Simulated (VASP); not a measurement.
TmIr, 2 atoms in the cell. Symmetry: Pm-3m, No. 221, cubic system. The conventional cell has a = 3.353 Å, b = 3.353 Å, c = 3.353 Å, α = 90.00°, β = 90.00°, γ = 90.00°. Ir (site symmetry m-3m) has 8 Tm at 2.90 Å as nearest neighbours. Tm (site symmetry m-3m) is surrounded by 8 Ir at 2.90 Å. 

- Program: VASP 6.6.1
- Task: single point
- Functional: r2SCAN
- Potentials or basis: VASP PAW PBE potentials, release 64 (Ir, Tm)
- Cutoff: 520 eV
- k mesh: 6 × 6 × 6
- Occupations: fermi-dirac, width 0.05 eV
- Spin: collinear spin, random start
- Starting moments: [-0.48, -2.17] μB
- Further INCAR settings: ALGO = Normal; EDIFF = 1e-06

Potentials or basis: VASP PAW PBE potentials, release 64 (Ir, Tm).

Command:

```sh
$ cat potpaw_PBE.64/Ir/POTCAR potpaw_PBE.64/Tm/POTCAR > POTCAR
$ mpirun -np 1 vasp_std > vasp.out
```

Hardware: 1 thread of Intel(R) Xeon(R) Platinum 8488C (Sapphire Rapids) (shared host).

**Question.** How long does it take, and how much memory?

**Answer.** Wall time 8.3 min on 1 thread of Intel(R) Xeon(R) Platinum 8488C (Sapphire Rapids), with other jobs on the host, peak memory 0.21 GiB. Counts: scf iterations 75, k points 20.
